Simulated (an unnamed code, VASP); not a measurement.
**Cross-check of Al38P12O87 (glassy 76Al2O3-24P2O5 (mol %)) between VASP and the unnamed code**

Aim: how closely do two programs agree when they are given the same cell, functional and k mesh? Of the first pair: The structure shown is the start of the unnamed-code relaxation below; VASP solves that cell, so the two are compared at the walk's first step.

Calculated with the unnamed code; plane waves, with VASP 6.6.1 beside it; PBE.

### 1. The starting structure

The cell holds 137 atoms: 38 Al, 12 P and 87 O. Its edges and angles: a = 12.072 Å, b = 11.851 Å, c = 12.025 Å, α = 89.3°, β = 92.1°, γ = 87.8°. As first built, before any earlier steps moved the atoms or strained the cell (in the runner's words): 137 atoms (38 Al, 12 P, 87 O) placed at random at 2.77 g/cm^3, melted at 4000 K for 10 ps at fixed volume with the Morse and Coulomb pair potential with partial charges (Pedone, Malavasi, Menziani, Cormack and Segre, J. Phys. Chem. B 110, 11780 (2006)). Quenched from 4000 K to 300 K at 50 K/ps and fixed volume, held 10 ps at zero pressure.

### 2. The unnamed code: relaxation, PBE

The unnamed code runs on its default PAW (the set named soft_2) files.

The two programs are compared at the cell with which this relaxation starts, whose forces are those of its first step.

Contents of input.yaml:

```yaml
crystal:
  lattice:
    - [12.0679, 0.23254, -0.21945]
    - [0.23254, 11.84884, 0.07993]
    - [-0.21945, 0.07993, 12.02274]
  atoms:
    - { symbol: Al, position: [0.72626, 0.14841, 0.40137] }
    - { symbol: Al, position: [0.88019, 0.00864, 0.57258] }
    - { symbol: Al, position: [0.09634, 0.40576, 0.3327] }
    - { symbol: Al, position: [0.61396, 0.32782, 0.55598] }
    - { symbol: Al, position: [0.82433, 0.48694, 0.57993] }
    - { symbol: Al, position: [0.11443, 0.06057, 0.1558] }
    - { symbol: Al, position: [0.09727, 0.04919, 0.71199] }
    - { symbol: Al, position: [0.12981, 0.21858, 0.52571] }
    - { symbol: Al, position: [0.90745, 0.44227, 0.01808] }
    - { symbol: Al, position: [0.55118, 0.98639, 0.92373] }
    - { symbol: Al, position: [0.27833, 0.86097, 0.26396] }
    - { symbol: Al, position: [0.50644, 0.21811, 0.32533] }
    - { symbol: Al, position: [0.87721, 0.69654, 0.1521] }
    - { symbol: Al, position: [0.01288, 0.85898, 0.022] }
    - { symbol: Al, position: [0.32588, 0.07883, 0.60221] }
    - { symbol: Al, position: [0.50538, 0.4316, 0.78185] }
    - { symbol: Al, position: [0.30981, 0.11628, 0.33261] }
    - { symbol: Al, position: [0.70602, 0.87541, 0.42997] }
    - { symbol: Al, position: [0.36716, 0.2144, 0.94302] }
    - { symbol: Al, position: [0.13428, 0.27042, 0.86088] }
    - { symbol: Al, position: [0.34461, 0.73095, 0.61972] }
    - { symbol: Al, position: [0.88686, 0.66357, 0.88022] }
    - { symbol: Al, position: [0.19524, 0.0119, 0.9264] }
    - { symbol: Al, position: [0.14592, 0.31945, 0.09437] }
    - { symbol: Al, position: [0.4922, 0.18907, 0.75138] }
    - { symbol: Al, position: [0.73538, 0.86808, 0.73818] }
    - { symbol: Al, position: [0.80807, 0.01864, 0.95784] }
    - { symbol: Al, position: [0.99301, 0.86308, 0.79437] }
    - { symbol: Al, position: [0.8839, 0.26184, 0.61538] }
    - { symbol: Al, position: [0.08899, 0.58638, 0.96579] }
[... 101 atom lines left out ...]
    - { symbol: O, position: [0.69432, 0.96368, 0.86623] }
    - { symbol: O, position: [0.50041, 0.12688, 0.88607] }
    - { symbol: O, position: [0.93607, 0.82788, 0.13631] }
    - { symbol: O, position: [0.09564, 0.57189, 0.62257] }
    - { symbol: O, position: [0.20297, 0.58205, 0.87261] }
    - { symbol: O, position: [0.82778, 0.37931, 0.90647] }
kpoints:
  mp_grid: { grid: [1, 1, 1] }
hamiltonian:
  xc: pbe
scf:
  occupations: { method: fixed }
output:
  forces: true
  eigenvalues: true
  stress: true
relax:
  f_tol: 0.05
  max_steps: 70
```

On the command line:

```console
dft run input.yaml --threads 4 --pin off --max-ram 8192MiB --backend cpu --events-out ev --progress --plain --runs-dir out
```

Numbers of over 12 decimals in the logs are rounded to 6 here.

The log of the run:

```text
Warning: output.stress: scf.convergence.dr2_threshold = 1e-7 eV (the SCF's general default) is looser than the 1.08e-8 eV advised for a printed stress (1e-10 eV for each atom of the cell: 137, of which 108 are counted). What an SCF threshold leaves in a stress goes as its square root, and in the free energy as the threshold itself, and one threshold admits the most on a small cell: [figures from the program's tests c [...]
Engine: dft, x86_64-unknown-linux-gnu
Pseudopotentials: kind: paw
Pseudopotential: Al, paw, valence charge 3, recommended cutoff 420 eV (normal), Al.paw
Pseudopotential: P, paw, valence charge 5, recommended cutoff 420 eV (normal), P.paw
Pseudopotential: O, paw, valence charge 6, recommended cutoff 420 eV (normal), O.paw
Functional definition: PBE
  parameter kappa = 0.804
  parameter beta = 0.066725
  exchange = pbe_x(kappa = kappa, mu = beta*pi^2/3)
  correlation = pbe_c(beta = beta)
Crystal: 137 atoms, lattice volume = 1717.833 Å³
Basis set: ecut = 420 eV, 33563 PW (Γ), exchange–correlation on 162×160×162 points (8 copies of the dense FFT grid, shifted against one another)
Bands: 485, of which v1, the nominal top of the filled ones, is band 348 counted from 1 (347 counted from 0)
Symmetry: 1 space group operations
Space group: P1 (ITA 1), of the structure as read, at distance tolerance 1.2e-4 Å
k-points: 1
Non-local potential: Al, projectors of the file, l = 0: 2, l = 1: 2, l = 2: 1
Non-local potential: P, projectors of the file, l = 0: 2, l = 1: 2, l = 2: 2
Non-local potential: O, projectors of the file, l = 0: 2, l = 1: 2, l = 2: 1
PAW form: soft (Blöchl's): semilocal exchange-correlation on the pseudo side does not see the compensation charge
PAW one-centre angular grid: Al, 110 points (default); XC on 64 Gauss nodes
PAW one-centre angular grid: P, 110 points (default); XC on 64 Gauss nodes
PAW one-centre angular grid: O, 110 points (default); XC on 64 Gauss nodes
Initial density: superposition of atomic densities (neutral atoms: chi_scale 0, normalization atom), corrected by the library's trained network
Initial wavefunctions: pseudopotential atomic-orbital guess
Functional: x = pbe(κ = 0.804, μ = 0.219515), c = pbe(β = 0.066725)
SCF iter   1: F=—  HF=-79008.653513 eV  |F-HF|=—  |Δ(HF+E_count)|=         —  Δρ=2.20e-3  dr2=1.26e-1  ethr=1.77e-3  ⟨swp⟩=5.0  Hψ=1990  notcnv=0  defer=130
preconditioner: auto → Resta (q_TF=auto, 2.347 Å⁻¹)  ε∞=3.3  [insulator: Δε(μ)=3.579 eV  Ē_g=15.721 eV  n_scr=374 (ndim 8)  ℏωp=23.6 eV  f_vac=0.103  ε∞_Penn≈3.3]
SCF iter   2: F=—  HF=-79008.645054 eV  |F-HF|=—  |Δ(HF+E_count)|=   8.46e-3  Δρ=1.23e-3  dr2=3.07e-2  ethr=1.80e-5  ⟨swp⟩=3.0  Hψ=823  notcnv=0  defer=135
SCF iter   3: F=—  HF=-79008.651265 eV  |F-HF|=—  |Δ(HF+E_count)|=   6.21e-3  Δρ=5.48e-4  dr2=8.53e-3  ethr=4.41e-6  ⟨swp⟩=3.0  Hψ=621  notcnv=0  defer=135
SCF iter   4: F=—  HF=-79008.650974 eV  |F-HF|=—  |Δ(HF+E_count)|=   2.91e-4  Δρ=1.72e-4  dr2=6.59e-4  ethr=1.23e-6  ⟨swp⟩=3.0  Hψ=621  notcnv=0  defer=135
SCF iter   5: F=—  HF=-79008.651013 eV  |F-HF|=—  |Δ(HF+E_count)|=   3.94e-5  Δρ=1.12e-4  dr2=1.92e-4  ethr=9.46e-8  ⟨swp⟩=3.0  Hψ=775  notcnv=0  defer=135
SCF iter   6: F=-79008.650996 eV  HF=-79008.651000 eV  |F-HF|=4.46e-6  |Δ(HF+E_count)|=   1.29e-5  Δρ=3.86e-5  dr2=2.41e-5  ethr=8.98e-9  ⟨swp⟩=19.0  Hψ=3834  notcnv=0
SCF 1 converged in 6 iterations: F = -79008.650996 eV  dr2 = 2.41e-5
  greatest PAW one-centre occupation: 0.868 electrons in one spin orbital (limit 2), on the O atom at site 87 (counted from 0), in its partial waves of l = 0
relax step   1: F+E_penalty+E_count = -79008.65099598 eV  Δ(F+E_penalty+E_count) = +0.000e0 eV  max|allowed force component| = 5.203e-1 eV/Å  Δτ_max = 0.0000 Å  (6 SCF iters, dr2 threshold 6.25e-5 eV, accepted)
Initial density: handed on by an earlier stage of this run
Initial wavefunctions: those handed on with the density
iter 1 solved again at ethr=1.38e-5 eV; its pass at ethr=3.10e-3 eV (dr2=9.63e-2 eV) is discarded
[...]
- { symbol: Al, position: [0.858597, 0.055956, 0.250366] }
    - { symbol: Al, position: [0.275716, 0.329551, 0.684190] }
    - { symbol: Al, position: [0.038580, 0.473846, 0.721899] }
    - { symbol: Al, position: [0.412604, 0.016918, 0.123839] }
    - { symbol: Al, position: [0.602469, 0.449885, 0.236576] }
    - { symbol: Al, position: [0.336993, 0.391590, 0.291315] }
    - { symbol: Al, position: [0.650785, 0.115491, 0.137088] }
    - { symbol: Al, position: [0.432302, 0.788321, 0.028254] }
    - { symbol: P, position: [0.208652, 0.602521, 0.210522] }
    - { symbol: P, position: [0.084966, 0.696363, 0.594511] }
    - { symbol: P, position: [0.890140, 0.682868, 0.421796] }
    - { symbol: P, position: [0.689046, 0.641489, 0.753357] }
    - { symbol: P, position: [0.626765, 0.698813, 0.201345] }
    - { symbol: P, position: [0.076065, 0.992423, 0.394647] }
    - { symbol: P, position: [0.563934, 0.336960, 0.022426] }
    - { symbol: P, position: [0.866397, 0.255966, 0.860470] }
    - { symbol: P, position: [0.847530, 0.336751, 0.245147] }
    - { symbol: P, position: [0.443140, 0.905969, 0.458646] }
    - { symbol: P, position: [0.397650, 0.493657, 0.519289] }
    - { symbol: P, position: [0.326375, 0.617137, 0.856926] }
    - { symbol: O, position: [0.601438, 0.593934, 0.274027] }
    - { symbol: O, position: [0.636442, 0.804681, 0.274750] }
    - { symbol: O, position: [0.360602, 0.270222, 0.796945] }
    - { symbol: O, position: [0.801047, 0.776177, 0.442945] }
    - { symbol: O, position: [0.060774, 0.427912, 0.024293] }
    - { symbol: O, position: [0.866614, 0.793604, 0.806303] }
    - { symbol: O, position: [0.555134, 0.022957, 0.077846] }
    - { symbol: O, position: [0.00826161, 0.024766, 0.271794] }
    - { symbol: O, position: [0.736874, 0.676513, 0.144038] }
    - { symbol: O, position: [0.821161, 0.165217, 0.935861] }
    - { symbol: O, position: [0.358626, 0.681054, 0.962730] }
    - { symbol: O, position: [0.985070, 0.978940, 0.476247] }
    - { symbol: O, position: [0.234692, -0.011769, 0.634930] }
    - { symbol: O, position: [0.151232, 0.905909, 0.849027] }
    - { symbol: O, position: [0.434093, 0.099279, 0.245737] }
    - { symbol: O, position: [0.242210, 0.022182, 0.238087] }
    - { symbol: O, position: [0.403998, 0.620310, 0.540263] }
    - { symbol: O, position: [0.736202, 0.388878, 0.284721] }
    - { symbol: O, position: [0.947908, 0.391412, 0.300004] }
    - { symbol: O, position: [0.349694, 0.437823, 0.625195] }
    - { symbol: O, position: [0.146664, 0.363589, 0.748809] }
    - { symbol: O, position: [0.990718, 0.547838, 0.841904] }
    - { symbol: O, position: [0.046313, 0.764574, 0.691094] }
    - { symbol: O, position: [0.854806, 0.353051, 0.119126] }
[...]
- { symbol: O, position: [0.583240, 0.365912, 0.900212] }
    - { symbol: O, position: [0.588303, 0.565902, 0.744311] }
    - { symbol: O, position: [0.701153, 0.964579, 0.884788] }
    - { symbol: O, position: [0.499924, 0.127818, 0.882322] }
    - { symbol: O, position: [0.933273, 0.819314, 0.133047] }
    - { symbol: O, position: [0.086516, 0.569012, 0.620534] }
    - { symbol: O, position: [0.207722, 0.575308, 0.869754] }
    - { symbol: O, position: [0.838133, 0.376288, 0.902106] }
```

Elapsed: 3.8 min, on 4 threads of Intel Xeon Platinum 8488C (Sapphire Rapids), shared host; peak memory 2.5 GiB.

### 3. VASP: single point, PBE, start cell, pair 1

The same cell, functional and mesh now go to VASP, with its own data sets.

Lines of VASP's logs that name or quote its potential files are left out.

Contents of INCAR:

```
SYSTEM = Al38P12O87
PREC = Accurate
ENCUT = 520
EDIFF = 1E-06
NELM = 120
ISMEAR = 0
SIGMA = 0.01
LREAL = Auto
ALGO = Normal
GGA = PE
NBANDS = 448
LORBIT = 11
LWAVE = .FALSE.
LCHARG = .FALSE.
ISIF = 2
LASPH = .TRUE.
GGA_COMPAT = .FALSE.
EFERMI = MIDGAP
NCORE = 4
```

Contents of POSCAR:

```
Al38P12O87
1.0
   12.0679000000      0.2325400000     -0.2194500000
    0.2325400000     11.8488400000      0.0799300000
   -0.2194500000      0.0799300000     12.0227400000
Al P O
38 12 87
Direct
    0.7262630081      0.1484139353      0.4013740371
    0.8801898986      0.0086383485      0.5725788972
    0.0963428632      0.4057615281      0.3327036867
    0.6139576041      0.3278203297      0.5559822734
    0.8243301255      0.4869384905      0.5799325489
    0.1144280923      0.0605660652      0.1558022713
    0.0972669480      0.0491923175      0.7119935464
    0.1298104665      0.2185778185      0.5257134382
    0.9074506349      0.4422657552      0.0180815471
    0.5511760896      0.9863915334      0.9237339673
    0.2783265600      0.8609686146      0.2639632515
    0.5064406949      0.2181081305      0.3253339112
    0.8772118674      0.6965370442      0.1520976032
    0.0128837283      0.8589824630      0.0219973871
    0.3258829668      0.0788334159      0.6022099673
    0.5053831032      0.4316021441      0.7818524199
    0.3098096544      0.1162790011      0.3326108315
    0.7060209902      0.8754067116      0.4299739533
    0.3671632365      0.2143960577      0.9430160925
    0.1342766269      0.2704201482      0.8608813235
    0.3446102004      0.7309517507      0.6197172803
    0.8868617260      0.6635681647      0.8802222124
    0.1952396640      0.0118958167      0.9264023435
    0.1459180445      0.3194511201      0.0943701674
    0.4922001889      0.1890722018      0.7513762079
    0.7353833015      0.8680757710      0.7381840220
    0.8080663292      0.0186374567      0.9578382685
    0.9930082652      0.8630795667      0.7943721410
    0.8839033539      0.2618374335      0.6153791835
    0.0889870106      0.5863790256      0.9657914023
[... 101 atom lines left out ...]
    0.6943212522      0.9636812448      0.8662286431
    0.5004137033      0.1268824900      0.8860687389
    0.9360699270      0.8278811135      0.1363123554
    0.0956368534      0.5718870981      0.6225682808
    0.2029717544      0.5820530556      0.8726062986
    0.8277761971      0.3793075846      0.9064686944
```

Contents of KPOINTS:

```
Automatic mesh
0
Gamma
1 1 1
0 0 0
```

The projector-augmented-wave data sets are Al, P and O (PBE family, release 64).

On the command line:

```console
mpirun -np 16 vasp_gam
```

The log of the run:

```text
[banner, memory and clock lines left out]
running   16 mpi-ranks, on    1 nodes
[...]
LDA part: xc-table for (Slater+PW92), standard interpolation
 POSCAR, INCAR and KPOINTS ok, starting setup
[...]
entering main loop
       N       E                     dE             d eps       ncg     rms          rms(c)
DAV:   1     0.614442309948E+04    0.61444E+04   -0.40915E+05   912   0.152E+03
DAV:   2    -0.592914264498E+03   -0.67373E+04   -0.65208E+04  1104   0.365E+02
DAV:   3    -0.113710499416E+04   -0.54419E+03   -0.54017E+03  1064   0.110E+02
DAV:   4    -0.114810363230E+04   -0.10999E+02   -0.10946E+02  1072   0.169E+01
[...]
DAV:  17    -0.100535712025E+04    0.14295E-04   -0.20155E-04  1064   0.353E-02    0.221E-02
DAV:  18    -0.100535711488E+04    0.53680E-05   -0.53762E-05  1072   0.164E-02    0.102E-02
DAV:  19    -0.100535711499E+04   -0.11559E-06   -0.64814E-06  1048   0.490E-03
   1 F= -.10053571E+04 E0= -.10053571E+04  d E =0.000000E+00
```

From OUTCAR (step 3):

```text
  Total      -54.7724317    -54.9634069    -54.1286893     -1.8180133     -0.3829697     -0.3305315
  in kB      -51.0847961    -51.2629137    -50.4843946     -1.6956128     -0.3571857     -0.3082779
  external PRESSURE =     -50.9440348 kB  Pullay stress =       0.0000000 kB

 POSITION                                       TOTAL-FORCE (eV/Angst)
[...]
0.45690      9.20600      8.16410         0.299599     -0.341744     -0.414989
     10.39750      4.34140      1.31890         0.033894      0.053812      0.521870
      7.26590      5.40960      0.98650        -0.140901     -0.567471     -0.064791
      4.05660      5.72040      5.10440         0.492736      0.043566      0.354558
      9.15290      7.29970      7.70630        -0.269847     -0.079757      0.330052
      1.36060      4.21870      5.59550        -0.004058     -0.207061     -0.211861
      7.18550      2.74290      5.39320         0.145666      0.129697     -0.092812
     11.83590      3.35090     10.23470        -0.373999      0.046045     -0.025395
     11.25230      5.10110      7.63230        -0.086355      0.106828     -0.040252
      4.98590     10.30950      6.90210         0.058283      0.053367     -0.504661
      9.87180      1.98100      6.14030         0.038150     -0.087723      0.020757
      2.63680      3.58050     11.69360        -0.169538     -0.107255     -0.064292
      9.52500     12.02840      4.29100        -0.014500      0.112455     -0.039359
      7.72130      9.16360      8.64590         0.369863     -0.414202      0.110934
[...]
-----------------------------------------------------------------------------------
    total drift:                                0.054583      0.064507      0.029629

  FREE ENERGIE OF THE ION-ELECTRON SYSTEM (eV)
  ---------------------------------------------------
  free  energy   TOTEN  =     -1005.3571149943 eV

  energy  without entropy=    -1005.3571149943  energy(sigma->0) =    -1005.35711499

[... 3 further parts left out ...]
[key lines of the parts left out:]
E-fermi :   4.0699
```

The run ends at a pressure of -5.09 GPa, with forces up to 0.67 eV/Å.

### 4. Side by side

Known differences besides the potentials themselves: fixed occupations in the unnamed code, narrow Gaussian smearing in VASP; the cutoff is 420 eV in the unnamed code and 520 eV in VASP (PREC = Accurate, projectors in real space). Total energies have different zeros and are not compared.

Forces on 10 of the 137 atoms, those with the largest forces and the largest differences (eV/Å; atoms numbered as in POSCAR):

```csv
atom,"unnamed code x, y, z","VASP x, y, z"
P39,"-0.012, 0.009, 0.000","-0.022, 0.107, 0.013"
O60,"0.172, 0.199, -0.335","0.212, 0.248, -0.405"
O62,"0.373, 0.141, -0.351","0.413, 0.173, -0.391"
O73,"0.265, -0.306, -0.375","0.300, -0.342, -0.415"
O75,"-0.123, -0.502, -0.049","-0.141, -0.567, -0.065"
O76,"0.435, 0.042, 0.319","0.493, 0.044, 0.355"
O88,"-0.346, 0.520, 0.019","-0.352, 0.565, -0.002"
O108,"-0.089, -0.288, -0.205","-0.116, -0.365, -0.257"
O120,"0.329, 0.178, 0.367","0.364, 0.200, 0.415"
O137,"0.295, -0.443, -0.003","0.327, -0.491, -0.011"
```

The forces differ by 27 meV/Å r.m.s., which is 14.2 % of the r.m.s. force of 0.189 eV/Å (both taken over all components).

### 5. The unnamed code: relaxation, PBE

This run makes the geometry at which the two programs are then compared.

The structure compared here is the end of the unnamed-code relaxation.

This is the run of step 2 again, met here at its other cell.

(Part 1 of 2 ends here.)

[Lines on the potential files, build, host, timing and source positions are cut from VASP's logs without a mark.]

[Logs are printed without paths, hosts, clocks, repeated set-up lines and the standing remarks that a program may print on its own settings, such as how far it seeks lower states.]

[Hosts, paths, dates, database ids (printed as entryN), source tags and the programs' standing remarks are cut or masked in the printed files.]

[VASP runs that did not converge can be left out without a line of their own.]
